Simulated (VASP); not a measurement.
# AgB2 (P6/mmm) in VASP: notebook

The runs below take AgB2 through single point, with r2SCAN.

Program: VASP 6.6.1. These are calculated values, not measurements. Logs are shortened: lines on timing, memory, paths and dates and some standing lists are left out, and cuts for length are marked.

### 1 Starting point

The structure is hexagonal, space group P6/mmm (No. 191). Conventional cell: a = 3.000 Å, b = 3.000 Å, c = 3.240 Å, α = 90.00°, β = 90.00°, γ = 120.00°. Ag (site symmetry 6/mmm) is surrounded by 12 B at 2.37 Å. B (site symmetry -6m2) is surrounded by 3 B at 1.73 Å.

### 2 Single point, r2SCAN

INCAR

```
SYSTEM = AgB2
PREC = Accurate
ENCUT = 460
EDIFF = 1E-6
ISMEAR = 0
SIGMA = 0.5
LREAL = .False.
LASPH = .True.
NELM = 100
ALGO = Normal
ISIF = 2
LWAVE = .False.
LCHARG = .False.
METAGGA = R2SCAN
LMIXTAU = .True.
ADDGRID = .False.
```

KPOINTS

```
regular mesh
0
Gamma
  4 4 3
  0 0 0
```

POSCAR

```
AgB2
1.0
    3.0000000000      0.0000000000      0.0000000000
   -1.5000000000      2.5980762114      0.0000000000
    0.0000000000      0.0000000000      3.2400000000
Ag B
1 2
Direct
    0.0000000000      0.0000000000      0.0000000000
    0.6666666667      0.3333333333      0.5000000000
    0.3333333333      0.6666666667      0.5000000000
```

Potentials or basis: VASP PAW PBE potentials, release 64 (Ag, B).

Command:

```bash
> cat potpaw_PBE.64/Ag/POTCAR potpaw_PBE.64/B/POTCAR > POTCAR
> mpirun -np 1 vasp_std > vasp.out
```

OUTCAR:

```text
SYSTEM = AgB2
   PREC = Accurate
   ENCUT = 460
   EDIFF = 1E-6
   ISMEAR = 0
   LREAL = .False.
   LASPH = .True.
   NELM = 100
   ISIF = 2
   METAGGA = R2SCAN

 Found      8 irreducible k-points:

 Following reciprocal coordinates:
            Coordinates               Weight
  0.000000  0.000000  0.000000      1.000000
  0.250000 -0.000000  0.000000      6.000000
  0.500000 -0.000000  0.000000      3.000000
  0.250000  0.250000  0.000000      6.000000
  0.000000  0.000000  0.333333      2.000000
  0.250000 -0.000000  0.333333     12.000000
   k-points           NKPTS =      8   k-points in BZ     NKDIM =      8   number of bands    NBANDS=     12
   number of dos      NEDOS =    301   number of ions     NIONS =      3
   total plane-waves  NPLWV =  13824
   dimension x,y,z NGX =    24 NGY =   24 NGZ =   24
   dimension x,y,z NGXF=    48 NGYF=   48 NGZF=   48
   ions per type =               1   2
   NGX,Y,Z   is equivalent  to a cutoff of  13.30, 13.30, 12.31 a.u.
   NGXF,Y,Z  is equivalent  to a cutoff of  26.60, 26.60, 24.63 a.u.
 SYSTEM =  AgB2
   PREC   = accura    normal or accurate (medium, high low for compatibility)
   ISTART =      0    job   : 0-new  1-cont  2-samecut
   ICHARG =      2    charge: 1-file 2-atom 10-const
   ISPIN  =      1    spin polarized calculation?
   LNONCOLLINEAR =      F non collinear calculations
   LSORBIT =      F    spin-orbit coupling
   LASPH  =      T    aspherical Exc in radial PAW
   ENCUT  =  460.0 eV  33.81 Ry    5.81 a.u.   5.25  5.25  5.67*2*pi/ulx,y,z
   NELM   =    100;   NELMIN=  2; NELMDL= -5     # of ELM steps
   EDIFF  = 0.1E-05   stopping-criterion for ELM
   LREAL  =      F    real-space projection
   EDIFFG = 0.1E-04   stopping-criterion for IOM
   NSW    =      0    number of steps for IOM
   IBRION =     -1    ionic relax: 0-MD 1-quasi-New 2-CG
   NFREE  =      0    steps in history (QN), initial steepest desc. (CG)
   ISIF   =      2    stress and relaxation
   ISYM   =      2    0-nonsym 1-usesym 2-fastsym
   POTIM  = 0.5000    time-step for ionic-motion
   TEBEG  =    0.0;   TEEND  =   0.0 temperature during run
   PSTRESS=    0.0 pullay stress
   NELECT =      17.0000    total number of electrons
   NUPDOWN=      -1.0000    fix difference up-down
   EMIN   =  10.00;   EMAX   =-10.00  energy-range for DOS
   EFERMI =   0.00;   METHOD = LEGACY
   ISMEAR =     0;   SIGMA  =   0.50  broadening in eV -4-tet -1-fermi 0-gaus
   EFERMI_NEDOS =   21; number of points for ismear=-14 and -15
   IALGO  =     38    algorithm
   IMIX   =      4    mixing-type and parameters
     AMIX     =   0.40;   BMIX     =  1.00
     AMIX_MAG =   1.60;   BMIX_MAG =  1.00
  volume/ion in A,a.u.               =       8.42        56.81
  Fermi-wavevector in a.u.,A,eV,Ry     =   1.434779  2.711340 28.008838  2.058591
  Thomas-Fermi vector in A             =   2.554150
   LORBIT       =      0    0 simple, 1 ext, 2 COOP (PROOUT), +10 PAW based schemes
   METAGGA = R2SCAN    functional components
   LHFCALC =     F    Hartree Fock is set to
   AEXX    =    0.0000 exact exchange contribution
   IVDW    =     0    specifies the selected vdW correction
   LEPSILON=     F    determine dielectric tensor
   LRPA    =     F    only Hartree local field effects (RPA)
 non-spin polarized calculation
 Gauss-broadening in eV      SIGMA  =   0.50
  energy-cutoff  :      460.00
  volume of cell :       25.25
 maximum number of plane-waves:       571
 NGX is ok and might be reduce to    24
   NGX = 11   NGY = 11   NGZ = 11

 number of electron      16.9999992 magnetization

 Free energy of the ion-electron system (eV)
  ---------------------------------------------------
  ext. energy  EPLUGINS =         0.00000000
  ---------------------------------------------------
  free energy    TOTEN  =       -33.13908024 eV

  energy without entropy =      -32.93313827  energy(sigma->0) =      -33.03610926

 E-fermi :  10.5803     XC(G=0): -14.2700

 val. band max:       10.5026664734   @ k =   0.5000  -0.0000   0.3333
 cond. band min:      10.6785315671   @ k =   0.0000   0.0000   0.3333
 fundamental gap:      0.1758650937
 Fermi energy:        10.5803417679

 k-point     1 :       0.0000    0.0000    0.0000
  band No.  band energies     occupation
      1      -4.5181      2.00000
      2       3.3780      2.00000
      3       3.8177      2.00000
      4       3.8177      2.00000
      5       5.4549      2.00000
      6       5.4549      2.00000
      7       7.3094      2.00000
      8      11.7171      0.00130
      9      11.7171      0.00130
     10      16.5091      0.00000
     11      16.5091      0.00000
     12      16.7749      0.00000

 k-point     2 :       0.2500   -0.0000    0.0000
  band No.  band energies     occupation
      1      -3.2873      2.00000
      2       2.8208      2.00000
      3       3.7026      2.00000
      4       3.8287      2.00000
      5       4.5882      2.00000
      6       5.2951      2.00000
      7       8.3499      2.00000
      8       9.1452      1.99995
      9      10.3825      1.42433
     10      16.5159      0.00000
     11      17.9031      0.00000
     12      18.2735      0.00000

 k-point     3 :       0.5000   -0.0000    0.0000
  band No.  band energies     occupation
      1      -0.3951      2.00000
      2       0.2066      2.00000
      3       3.0974      2.00000
      4       3.3276      2.00000
      5       5.1403      2.00000
      6       5.9821      2.00000
      7       7.0594      2.00000
      8       7.2269      2.00000
      9      13.8384      0.00000
     10      15.2386      0.00000
     11      17.3717      0.00000
     12      17.3860      0.00000

 k-point     4 :       0.2500    0.2500    0.0000
  band No.  band energies     occupation
      1      -1.0498      2.00000
      2       1.7066      2.00000
      3       2.8655      2.00000
      4       3.4707      2.00000
      5       4.5727      2.00000
      6       5.4570      2.00000
      7       6.6736      2.00000
      8       7.1712      2.00000
      9      13.7554      0.00000
     10      16.2209      0.00000
     11      17.9879      0.00000
     12      20.4513      0.00000

 k-point     5 :       0.0000    0.0000    0.3333
  band No.  band energies     occupation
      1      -3.1786      2.00000
      2       1.7899      2.00000
      3       4.2787      2.00000
      4       4.2787      2.00000
      5       4.8506      2.00000
      6       4.8506      2.00000
      7       5.8036      2.00000
      8      10.6785      0.78123
      9      10.6785      0.78119
     10      18.0773      0.00000
     11      19.0037      0.00000
     12      19.0037      0.00000

 k-point     6 :       0.2500   -0.0000    0.3333
  band No.  band energies     occupation
      1      -2.2842      2.00000
      2       2.3607      2.00000
      3       3.6779      2.00000
      4       3.9938      2.00000
      5       4.0603      2.00000
      6       5.1365      2.00000
      7       6.5680      2.00000
      8       9.3876      1.99926
      9      10.4413      1.30586
     10      16.3408      0.00000
     11      17.8670      0.00000
     12      21.7831      0.00000

 [... further k-points ...]
[... 5 lines left out ...]
  --------------------------------------------------------------------------------------
  -------------------------------------------------------------------------------------
  Total        6.5219219      6.5219219     13.0149068      0.0000000      0.0000000      0.0000000
  in kB      413.7786004    413.7786004    825.7213135      0.0000000      0.0000000      0.0000000
  external PRESSURE =     551.0928381 kB  Pullay stress =       0.0000000 kB

 VOLUME and BASIS-vectors are now :
 -----------------------------------------------------------------------------
  energy-cutoff  :      460.00
  volume of cell :       25.25
      direct lattice vectors                 reciprocal lattice vectors
     3.000000000  0.000000000  0.000000000     0.333333333  0.192450090  0.000000000
    -1.500000000  2.598076211  0.000000000     0.000000000  0.384900179  0.000000000
     0.000000000  0.000000000  3.240000000     0.000000000  0.000000000  0.308641975

 POSITION                                       TOTAL-FORCE (eV/Angst)
 -----------------------------------------------------------------------------------
      0.00000      0.00000      0.00000        -0.000000      0.000000      0.000000
      1.50000      0.86603      1.62000        -0.000000      0.000000      0.000000
     -0.00000      1.73205      1.62000         0.000000      0.000000      0.000000
 -----------------------------------------------------------------------------------
    total drift:                               -0.000000      0.000000      0.000000

  FREE ENERGIE OF THE ION-ELECTRON SYSTEM (eV)
  ---------------------------------------------------
  free  energy   TOTEN  =       -33.1390802361 eV

  energy  without entropy=      -32.9331382743  energy(sigma->0) =      -33.03610926
```

Wall time 7.9 s (1 thread of Intel Xeon 6975P-C (Granite Rapids), shared host); peak memory 0.14 GiB.

These settings aren't checked as converged: the numbers below hold their error.

What came out:

* Free energy: -33.1391 eV
* Pressure: 55.1 GPa
* Band gap on the k mesh: none (metal or under the smearing width)

Caveat: the k mesh is coarse (spacing up to 0.65 Å⁻¹), so the values aren't converged; the PAW data sets were made with another functional, which shifts forces and pressure a little.

### 3 Single point, r2SCAN

INCAR is that of step 2.

KPOINTS is that of step 2.

POSCAR

```
AgB2
1.0
    3.0000000000      0.0000000000      0.0000000000
   -1.5000000000      2.5980762114      0.0000000000
    0.0000000000      0.0000000000      3.2400000000
Ag B
1 2
Direct
    0.0172000000      0.0014340000     -0.0107780000
    0.6537670000      0.3220700000      0.4709270000
    0.3421410000      0.7037590000      0.5156140000
```

Potentials or basis: VASP PAW PBE potentials, release 64 (Ag, B).

Command:

```bash
> cat potpaw_PBE.64/Ag/POTCAR potpaw_PBE.64/B/POTCAR > POTCAR
> mpirun -np 1 vasp_std > vasp.out
```

It took 14 s on 1 thread of Intel Xeon 6975P-C (Granite Rapids), shared host; peak memory 0.14 GiB.

The run converged, but some of its settings lie outside the range that counts as converged, so its numbers aren't taken as properties of the crystal.

Results:

```
Free energy            : -32.9852 eV
Pressure               : 57.4 GPa
Largest force          : 1.903 eV/Å
Band gap on the k mesh : none (metal or under the smearing width)
```

Caveat: the k mesh is coarse (spacing up to 0.65 Å⁻¹), so the values aren't converged; the PAW data sets were made with another functional, which shifts forces and pressure a little.

### 4 Single point, r2SCAN

Changes to INCAR since step 3:

```diff
@@ -5,3 +5,3 @@
 ISMEAR = 0
-SIGMA = 0.5
+SIGMA = 0.2
 LREAL = .False.
```

KPOINTS is that of step 3.

POSCAR

```
AgB2
1.0
    3.0000000000      0.0000000000      0.0000000000
   -1.5000000000      2.5980762114      0.0000000000
    0.0000000000      0.0000000000      3.2400000000
Ag B
1 2
Direct
    0.0000000000      0.0000000000      0.0000000000
    0.6666666667      0.3333333333      0.5000000000
    0.3333333333      0.6666666667      0.5000000000
```

Command:

```bash
> cat potpaw_PBE.64/Ag/POTCAR potpaw_PBE.64/B/POTCAR > POTCAR
> mpirun -np 1 vasp_std > vasp.out
```

Wall time 8.8 s (1 thread of Intel Xeon 6975P-C (Granite Rapids), shared host); peak memory 0.14 GiB.

These settings aren't checked as converged: the numbers below hold their error.

What came out:

* Free energy: -33.0280 eV
* Pressure: 55.5 GPa
* Band gap on the k mesh: none (metal or under the smearing width)

Caveat: the k mesh is coarse (spacing up to 0.65 Å⁻¹), so the values aren't converged; the pressure on the cell as given is tens of GPa; the PAW data sets were made with another functional, which shifts forces and pressure a little.
